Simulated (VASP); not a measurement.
# Band gap of MoSe2: cutoff, mesh and cell

How far does the LDA gap of MoSe2 depend on cutoff, mesh and cell? The starting structure is a measured crystal structure from the Crystallography Open Database. The atoms were first relaxed with LDA in that cell, in a run that isn't shown, and the relaxed structure is the one below.

Calculated with VASP 6.6.1; Kohn-Sham DFT with plane waves and PAW; LDA.

The database entry behind the starting cell has ideal inner coordinates that were not refined, so it need not match the best structure at ambient conditions.

### Step 1. Set-up

It takes space group P6_3/mmc (No. 194, hexagonal). The conventional cell has a = 3.288 Å, b = 3.288 Å, c = 12.900 Å, α = 90.00°, β = 90.00°, γ = 120.00°. Nearest to Mo lie 6 Se at 2.51 Å. Nearest to Se lie 3 Mo at 2.51 Å. Farther neighbours and most contacts between anions are not listed.

### Step 2. Reference bands

Contents of INCAR:

```
SYSTEM = MoSe2
PREC = Accurate
ENCUT = 350
EDIFF = 1E-06
NELM = 100
ISMEAR = 0
SIGMA = 0.03
LREAL = .FALSE.
ALGO = Normal
GGA = CA
NBANDS = 42
LASPH = .TRUE.
LORBIT = 11
LWAVE = .FALSE.
LCHARG = .FALSE.
KPAR = 8
```

Contents of POSCAR:

```
MoSe2
1.0
    3.2880000000      0.0000000000      0.0000000000
   -1.6440000000      2.8474915276      0.0000000000
    0.0000000000      0.0000000000     12.9000000000
Mo Se
2 4
Direct
    0.6666666667      0.3333333333      0.7500000000
    0.3333333333      0.6666666667      0.2500000000
    0.6666666667      0.3333333333      0.3778426354
    0.3333333333      0.6666666667      0.8778426354
    0.6666666667      0.3333333333      0.1221573646
    0.3333333333      0.6666666667      0.6221573646
```

Contents of KPOINTS:

```
Automatic mesh
0
Gamma
8 8 2
0 0 0
```

Contents of KPOINTS_OPT:

```
Line mode
8
Line-mode
Reciprocal
  0.00000000   0.00000000   0.00000000 GAMMA
  0.50000000   0.00000000   0.00000000 M

  0.50000000   0.00000000   0.00000000 M
  0.33333333   0.33333333   0.00000000 K

  0.33333333   0.33333333   0.00000000 K
  0.00000000   0.00000000   0.00000000 GAMMA

  0.00000000   0.00000000   0.00000000 GAMMA
  0.00000000   0.00000000   0.50000000 A

  0.00000000   0.00000000   0.50000000 A
  0.50000000   0.00000000   0.50000000 L

  0.50000000   0.00000000   0.50000000 L
  0.33333333   0.33333333   0.50000000 H

  0.33333333   0.33333333   0.50000000 H
  0.00000000   0.00000000   0.50000000 A

  0.50000000   0.00000000   0.50000000 L
  0.50000000   0.00000000   0.00000000 M

  0.33333333   0.33333333   0.00000000 K
  0.33333333   0.33333333   0.50000000 H
```

PAW data sets: Mo_sv and Se (LDA family, release 64).

Command:

```
> mpirun -np 8 vasp_std
```

The log of the run:

```text
[banner, memory and clock lines left out]
running    8 mpi-ranks, on    1 nodes
 distrk:  each k-point on    1 cores,    8 groups
 distr:  one band on    1 cores,    1 groups

 POSCAR found type information on POSCAR MoSe
 POSCAR found :  2 types and       6 ions
|                                                                             |
|           W    W    AA    RRRRR   N    N  II  N    N   GGGG   !!!           |
|           W    W   A  A   R    R  NN   N  II  NN   N  G    G  !!!           |
|           W    W  A    A  R    R  N N  N  II  N N  N  G       !!!           |
|           W WW W  AAAAAA  RRRRR   N  N N  II  N  N N  G  GGG   !            |
|           WW  WW  A    A  R   R   N   NN  II  N   NN  G    G                |
|           W    W  A    A  R    R  N    N  II  N    N   GGGG   !!!           |
|                                                                             |
|     For optimal performance we recommend to set                             |
|       NCORE = 2 up to number-of-cores-per-socket                            |
|     NCORE specifies how many cores store one orbital (NPAR=cpu/NCORE).      |
|     This setting can greatly improve the performance of VASP for DFT.       |
|     The default, NCORE=1 might be grossly inefficient on modern             |
|     multi-core architectures or massively parallel machines. Do your        |
|     Unfortunately you need to use the default for GW and RPA                |
|     calculations (for HF NCORE is supported but not extensively tested      |
|     yet).                                                                   |
|                                                                             |

 LDA part: xc-table for (Slater(with rela. corr.)+CA(PZ))
 , standard interpolation
 POSCAR, INCAR and KPOINTS ok, starting setup
 FFT: planning ... GRIDC
 FFT: planning ... GRID_SOFT
 FFT: planning ... GRID
 WAVECAR not read
 entering main loop
       N       E                     dE             d eps       ncg     rms          rms(c)
DAV:   1     0.348504590572E+03    0.34850E+03   -0.22727E+04  1896   0.849E+02
DAV:   2    -0.298491677677E+02   -0.37835E+03   -0.36127E+03  1982   0.274E+02
DAV:   3    -0.471298919930E+02   -0.17281E+02   -0.17026E+02  2012   0.537E+01
DAV:   4    -0.473215819250E+02   -0.19169E+00   -0.19146E+00  1992   0.579E+00
DAV:   5    -0.473229552009E+02   -0.13733E-02   -0.13730E-02  1958   0.511E-01    0.265E+01
DAV:   6    -0.459616334174E+02    0.13613E+01   -0.61310E+00  1812   0.161E+01    0.714E+00
DAV:   7    -0.455878819892E+02    0.37375E+00   -0.35918E+00  1718   0.114E+01    0.713E+00
DAV:   8    -0.452420735418E+02    0.34581E+00   -0.49122E-01  1772   0.477E+00    0.144E+00
DAV:   9    -0.452410677200E+02    0.10058E-02   -0.64742E-02  1972   0.968E-01    0.678E-01
DAV:  10    -0.452385692074E+02    0.24985E-02   -0.84998E-03  1852   0.551E-01    0.859E-02
DAV:  11    -0.452385798253E+02   -0.10618E-04   -0.61827E-04  1896   0.106E-01    0.415E-02
DAV:  12    -0.452385771722E+02    0.26531E-05   -0.44257E-05  1898   0.248E-02    0.306E-02
DAV:  13    -0.452385761044E+02    0.10678E-05   -0.37605E-05  1846   0.332E-02    0.244E-02
DAV:  14    -0.452385750913E+02    0.10131E-05   -0.49097E-06  1632   0.131E-02    0.196E-03
DAV:  15    -0.452385751435E+02   -0.52142E-07   -0.22159E-07   928   0.192E-03
   1 F= -.45238575E+02 E0= -.45238575E+02  d E =-.129812E-24
 Start KPOINTS_OPT (optional k-point list driver)
k-point batch [1-20\72]
       N       E                     dE             ncg
DAV:   1    -0.289847284562E+04   -0.27882E+05     1928
DAV:   2    -0.101864905886E+05   -0.72880E+04     1936
DAV:   3    -0.105028309993E+05   -0.31634E+03     2002
DAV:   4    -0.105060694303E+05   -0.32384E+01     1944
DAV:   5    -0.105060925587E+05   -0.23128E-01     1946
DAV:   6    -0.105060928532E+05   -0.29450E-03     1984
DAV:   7    -0.105060928583E+05   -0.50937E-05     1746
DAV:   8    -0.105060928585E+05   -0.18933E-06     1448
[...]
k-point batch [61-72\72]
       N       E                     dE             ncg
DAV:   1     0.550645153328E+04   -0.21915E+05     1152
DAV:   2     0.124344524578E+04   -0.42630E+04     1134
DAV:   3     0.105506682490E+04   -0.18838E+03     1200
DAV:   4     0.105311327001E+04   -0.19536E+01     1086
DAV:   5     0.105310025660E+04   -0.13013E-01     1184
DAV:   6     0.105310010227E+04   -0.15433E-03     1126
DAV:   7     0.105310009988E+04   -0.23898E-05     1044
DAV:   8     0.105310009978E+04   -0.93388E-07      774
```

It took 26 s on 8 MPI ranks of AMD EPYC 7R43, shared host; peak memory 1.5 GiB.

Lines that name or quote the potential files are left out of all logs, and their timing lines are given in words.

OUTCAR, selected parts (step 2):

```text
ion  position               nearest neighbor table
   1  0.667  0.333  0.750-   4 2.51   6 2.51   4 2.51   6 2.51   4 2.51   6 2.51
   2  0.333  0.667  0.250-   3 2.51   5 2.51   3 2.51   5 2.51   3 2.51   5 2.51
   3  0.667  0.333  0.378-   2 2.51   2 2.51   2 2.51
   4  0.333  0.667  0.878-   1 2.51   1 2.51   1 2.51
   5  0.667  0.333  0.122-   2 2.51   2 2.51   2 2.51
   6  0.333  0.667  0.622-   1 2.51   1 2.51   1 2.51

  LATTYP: Found a hexagonal cell.
 ALAT       =     3.2880000000
 C/A-ratio  =     3.9233576642

 Subroutine GETGRP returns: Found 24 space group operations
 (whereof 12 operations were pure point group operations)

The static configuration has the point symmetry D_3d.
 The point group associated with its full space group is D_6h.

 Found     20 irreducible k-points:

   k-points           NKPTS =     20   k-points in BZ     NKDIM =     20   number of bands    NBANDS=     42

   dimension x,y,z NGX =    20 NGY =   20 NGZ =   80
   dimension x,y,z NGXF=    40 NGYF=   40 NGZF=  160

   ENCUT  =  350.0 eV  25.72 Ry    5.07 a.u.   5.02  5.02 19.68*2*pi/ulx,y,z

   NELECT =      52.0000    total number of electrons

 k-points in reciprocal lattice and weights: Automatic mesh
   0.00000000  0.00000000  0.00000000       0.008
   0.12500000  0.00000000  0.00000000       0.047
   0.25000000  0.00000000  0.00000000       0.047
   0.37500000  0.00000000  0.00000000       0.047
   0.50000000  0.00000000  0.00000000       0.023
   0.12500000  0.12500000  0.00000000       0.047
   0.25000000  0.12500000  0.00000000       0.094
   0.37500000  0.12500000  0.00000000       0.094
   0.25000000  0.25000000  0.00000000       0.047
[...]
0.25000000  0.25000000  0.50000000       0.047
   0.37500000  0.25000000  0.50000000       0.047

 average (electrostatic) potential at core
       1 -75.4491       2 -75.4491       3 -58.0813       4 -58.0813       5 -58.0813
       6 -58.0813

 E-fermi :   6.7069

 k-point     1 :       0.0000    0.0000    0.0000
  band No.  band energies     occupation
    ...
     22       4.8760      2.00000
     23       4.8760      2.00000
     24       5.3607      2.00000
     25       5.7038      2.00000
     26       6.4982      2.00000
     27       8.9364      0.00000
     28       8.9364      0.00000
     29       9.0000      0.00000
     30       9.0000      0.00000
     31       9.1484      0.00000
    ...

 k-point     2 :       0.1250    0.0000    0.0000
  band No.  band energies     occupation
    ...
     22       4.5488      2.00000
     23       4.8718      2.00000
     24       5.3931      2.00000
     25       5.8610      2.00000
     26       6.1167      2.00000
     27       8.4170      0.00000
     28       8.4946      0.00000
     29       8.6572      0.00000
     30       8.7680      0.00000
     31       8.8088      0.00000
    ...

 k-point     3 :       0.2500    0.0000    0.0000
  band No.  band energies     occupation
    ...
     22       4.5556      2.00000
     23       4.6310      2.00000
     24       5.1607      2.00000
     25       5.1993      2.00000
     26       5.2907      2.00000
     27       7.6265      0.00000
     28       8.2395      0.00000
     29       8.4097      0.00000
     30       8.4868      0.00000
     31       8.5066      0.00000
    ...

  Total       -2.2633529     -2.2633529     -0.8612565      0.0000000     -0.0000000      0.0000000
  in kB      -30.0247152    -30.0247152    -11.4250766      0.0000000     -0.0000000      0.0000000
  external PRESSURE =     -23.8248357 kB  Pullay stress =       0.0000000 kB

  energy-cutoff  :      350.00
  volume of cell :      120.78
      direct lattice vectors                 reciprocal lattice vectors
     3.288000000  0.000000000  0.000000000     0.304136253  0.175593148  0.000000000
    -1.644000000  2.847491528  0.000000000     0.000000000  0.351186295  0.000000000
     0.000000000  0.000000000 12.900000000     0.000000000  0.000000000  0.077519380

 POSITION                                       TOTAL-FORCE (eV/Angst)
 -----------------------------------------------------------------------------------
      1.64400      0.94916      9.67500        -0.000000     -0.000000      0.000000
     -0.00000      1.89833      3.22500         0.000000      0.000000      0.000000
      1.64400      0.94916      4.87417         0.000000     -0.000000     -0.000316
     -0.00000      1.89833     11.32417         0.000000      0.000000     -0.000316
      1.64400      0.94916      1.57583         0.000000     -0.000000      0.000316
     -0.00000      1.89833      8.02583        -0.000000      0.000000      0.000316
 -----------------------------------------------------------------------------------
    total drift:                               -0.000000      0.000000     -0.000000

  FREE ENERGIE OF THE ION-ELECTRON SYSTEM (eV)
  ---------------------------------------------------
  free  energy   TOTEN  =       -45.2385751435 eV

  energy  without entropy=      -45.2385751435  energy(sigma->0) =      -45.23857514

 total charge
# of ion       s       p       d       tot
------------------------------------------
    1        2.282   6.192   3.988  12.462
    2        2.282   6.192   3.988  12.462
    3        1.483   2.333   0.067   3.882
    4        1.483   2.333   0.067   3.882
    5        1.483   2.333   0.067   3.882
    6        1.483   2.333   0.067   3.882
--------------------------------------------------
tot         10.493  21.715   8.244  40.452

[... 3 further parts left out ...]
```

Spin-orbit coupling is off here; it would split degenerate levels. At this level the cell is under a tension of 2.4 GPa, so at these settings it is away from equilibrium.

The reference gap is 0.769 eV.

### Step 3. Bands with cell and atoms relaxed by LDA

Against step 2 the input has another starting structure. The cell comes from a relaxation at this level, not shown (116.69 Å³).

INCAR is that of step 2.

Contents of POSCAR:

```
MoSe2
1.0
    3.2515195267      0.0000000000      0.0000000000
   -1.6257597634      2.8158985110      0.0000000000
    0.0000000000      0.0000000000     12.7442881301
Mo Se
2 4
Direct
    0.6666666667      0.3333333333      0.7500000000
    0.3333333333      0.6666666667      0.2500000000
    0.6666666667      0.3333333333      0.3802796232
    0.3333333333      0.6666666667      0.8802796232
    0.6666666667      0.3333333333      0.1197203768
    0.3333333333      0.6666666667      0.6197203768
```

KPOINTS is that of step 2.

KPOINTS_OPT is that of step 2.

Command:

```
> mpirun -np 8 vasp_std
```

The log of the run:

```text
[banner, memory and clock lines left out]
running    8 mpi-ranks, on    1 nodes
[...]
[... a notice as in an earlier step ...]

 LDA part: xc-table for (Slater(with rela. corr.)+CA(PZ))
 , standard interpolation
 POSCAR, INCAR and KPOINTS ok, starting setup
[...]
entering main loop
       N       E                     dE             d eps       ncg     rms          rms(c)
DAV:   1     0.349173820212E+03    0.34917E+03   -0.22888E+04  1888   0.853E+02
DAV:   2    -0.305048089793E+02   -0.37968E+03   -0.36365E+03  1968   0.277E+02
DAV:   3    -0.471070457254E+02   -0.16602E+02   -0.16350E+02  2022   0.532E+01
DAV:   4    -0.472787003080E+02   -0.17165E+00   -0.17149E+00  1952   0.559E+00
[...]
DAV:  13    -0.452635179265E+02   -0.14666E-05   -0.26076E-05  1864   0.273E-02    0.256E-02
DAV:  14    -0.452635165917E+02    0.13348E-05   -0.50217E-06  1666   0.135E-02    0.252E-03
DAV:  15    -0.452635166319E+02   -0.40269E-07   -0.21506E-07   928   0.189E-03
   1 F= -.45263517E+02 E0= -.45263517E+02  d E =-.152575E-49
 Start KPOINTS_OPT (optional k-point list driver)
k-point batch [1-20\72]
       N       E                     dE             ncg
DAV:   1    -0.238149813195E+04   -0.27826E+05     1928
DAV:   2    -0.978421657634E+04   -0.74027E+04     1952
DAV:   3    -0.101006390842E+05   -0.31642E+03     1994
DAV:   4    -0.101037623746E+05   -0.31233E+01     1920
DAV:   5    -0.101037836955E+05   -0.21321E-01     1988
DAV:   6    -0.101037839638E+05   -0.26823E-03     1972
DAV:   7    -0.101037839683E+05   -0.45103E-05     1756
DAV:   8    -0.101037839684E+05   -0.15759E-06     1450
[...]
k-point batch [61-72\72]
       N       E                     dE             ncg
DAV:   1     0.572530710198E+04   -0.22026E+05     1160
DAV:   2     0.138211507048E+04   -0.43432E+04     1144
DAV:   3     0.119259239423E+04   -0.18952E+03     1200
DAV:   4     0.119073452393E+04   -0.18579E+01     1136
DAV:   5     0.119072321962E+04   -0.11304E-01     1138
DAV:   6     0.119072308947E+04   -0.13015E-03     1160
DAV:   7     0.119072308731E+04   -0.21521E-05      952
DAV:   8     0.119072308722E+04   -0.90288E-07      872
```

Wall time 40 s (8 MPI ranks); peak memory 1.5 GiB.

From OUTCAR (step 3):

```text
  Total       -0.2386553     -0.2386553     -0.2422568      0.0000000      0.0000000      0.0000000
  in kB       -3.2768970     -3.2768970     -3.3263481      0.0000000      0.0000000      0.0000000
  external PRESSURE =      -3.2933807 kB  Pullay stress =       0.0000000 kB

 POSITION                                       TOTAL-FORCE (eV/Angst)
 -----------------------------------------------------------------------------------
      1.62576      0.93863      9.55822         0.000000      0.000000      0.000000
     -0.00000      1.87727      3.18607         0.000000     -0.000000      0.000000
      1.62576      0.93863      4.84639        -0.000000      0.000000      0.006053
     -0.00000      1.87727     11.21854         0.000000     -0.000000      0.006053
      1.62576      0.93863      1.52575        -0.000000      0.000000     -0.006053
     -0.00000      1.87727      7.89790         0.000000     -0.000000     -0.006053
 -----------------------------------------------------------------------------------
    total drift:                               -0.000000      0.000000     -0.000000

  FREE ENERGIE OF THE ION-ELECTRON SYSTEM (eV)
  ---------------------------------------------------
  free  energy   TOTEN  =       -45.2635166319 eV

  energy  without entropy=      -45.2635166319  energy(sigma->0) =      -45.26351663

[... 1 part as in an earlier step ...]

[... 2 further parts left out ...]
[key lines of the parts left out:]
E-fermi :   7.1999
```

With cell and atoms relaxed by LDA the gap is 0.711 eV, -0.058 eV from the reference.

### Step 4. Bands with no band path

Against step 2 the input has no band path (also changed: NBANDS).

Changes to INCAR since step 3:

```diff
@@ -10,3 +10,3 @@
 GGA = CA
-NBANDS = 42
+NBANDS = 32
 LASPH = .TRUE.
```

Contents of POSCAR:

```
MoSe2
1.0
    3.2880000000      0.0000000000      0.0000000000
   -1.6440000000      2.8474915276      0.0000000000
    0.0000000000      0.0000000000     12.9000000000
Mo Se
2 4
Direct
    0.6666666667      0.3333333333      0.7500000000
    0.3333333333      0.6666666667      0.2500000000
    0.6666666667      0.3333333333      0.3778426354
    0.3333333333      0.6666666667      0.8778426354
    0.6666666667      0.3333333333      0.1221573646
    0.3333333333      0.6666666667      0.6221573646
```

KPOINTS is that of step 3.

Command:

```
> mpirun -np 8 vasp_std
```

The log of the run:

```text
[... set-up lines as in an earlier step ...]
 entering main loop
       N       E                     dE             d eps       ncg     rms          rms(c)
DAV:   1     0.346372056985E+03    0.34637E+03   -0.23893E+04  1552   0.111E+03
DAV:   2    -0.282360390971E+02   -0.37461E+03   -0.36533E+03  1632   0.330E+02
DAV:   3    -0.469594177952E+02   -0.18723E+02   -0.18574E+02  1600   0.644E+01
DAV:   4    -0.473155830991E+02   -0.35617E+00   -0.35512E+00  1544   0.850E+00
[...]
DAV:  12    -0.452385771132E+02    0.11176E-04   -0.59710E-05  1576   0.430E-02    0.221E-02
DAV:  13    -0.452385756820E+02    0.14312E-05   -0.43708E-05  1648   0.356E-02    0.148E-02
DAV:  14    -0.452385750822E+02    0.59983E-06   -0.52304E-06  1408   0.137E-02
   1 F= -.45238575E+02 E0= -.45238575E+02  d E =-.251976E-54
```

The job ended after 15 s (8 MPI ranks; peak memory 1.1 GiB).

OUTCAR, selected parts (step 4):

```text
  Total       -2.2646291     -2.2646291     -0.8645118      0.0000000      0.0000000      0.0000000
  in kB      -30.0416450    -30.0416450    -11.4682608      0.0000000      0.0000000      0.0000000
  external PRESSURE =     -23.8505169 kB  Pullay stress =       0.0000000 kB

 POSITION                                       TOTAL-FORCE (eV/Angst)
 -----------------------------------------------------------------------------------
      1.64400      0.94916      9.67500         0.000000     -0.000000     -0.000000
     -0.00000      1.89833      3.22500         0.000000      0.000000     -0.000000
      1.64400      0.94916      4.87417        -0.000000      0.000000     -0.000337
     -0.00000      1.89833     11.32417         0.000000      0.000000     -0.000337
      1.64400      0.94916      1.57583         0.000000     -0.000000      0.000337
     -0.00000      1.89833      8.02583         0.000000     -0.000000      0.000337
 -----------------------------------------------------------------------------------
    total drift:                               -0.000000      0.000000     -0.000000

  FREE ENERGIE OF THE ION-ELECTRON SYSTEM (eV)
  ---------------------------------------------------
  free  energy   TOTEN  =       -45.2385750822 eV

  energy  without entropy=      -45.2385750822  energy(sigma->0) =      -45.23857508

[... 1 part as in an earlier step ...]

[... 2 further parts left out ...]
[key lines of the parts left out:]
E-fermi :   6.8224
```

With no band path the gap is 0.862 eV, +0.093 eV from the reference, read on the mesh alone.

(Part 1 of 2 ends here.)

[Lines on the potential files, build, host, timing and source positions are cut from VASP's logs without a mark.]

[Logs are printed without paths, hosts, clocks, repeated set-up lines and the standing remarks that a program may print on its own settings, such as how far it seeks lower states.]

[Hosts, paths, dates, database ids (printed as entryN), source tags and the programs' standing remarks are cut or masked in the printed files.]
